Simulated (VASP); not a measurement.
## ZrCu: single point with PBEsol

The system is ZrCu.

```
CELL_PARAMETERS angstrom
3.19792 0.00000 0.00000
0.00000 3.19792 0.00000
0.00000 0.00000 3.19792
ATOMIC_POSITIONS crystal
Zr 0.50000 0.50000 0.50000
Cu 0.00000 0.00000 0.00000
```

- Program: VASP 6.6.1
- Task: single point
- Functional: PBEsol
- Potentials or basis: VASP PAW PBE potentials, release 64 (Zr_sv, Cu)
- Cutoff: 600 eV
- k mesh: 6 × 6 × 6, shifted
- Occupations: fermi-dirac, width 0.2 eV
- Spin: no spin polarisation
- Dipole correction: no
- Further INCAR settings: ALGO = Normal; EDIFF = 1e-06; NBANDS = 18

The pressure is 4.2 GPa.

Levels at points of the mesh, in eV from the Fermi level:
```
           k point  band 9  band 10  band 11  band 12  band 13  band 14  band 15  band 16
(0.08, 0.08, 0.08)   -3.29    -3.20    -0.13    -0.13     2.97     3.64     3.64     7.51
```

Wall time 7.2 s on 1 thread of AMD EPYC 9R45 96-Core Processor (Zen 5), with other jobs on the host, peak memory 0.12 GiB.

Caveat: the PAW data sets were made with another functional, which shifts forces and pressure a little.
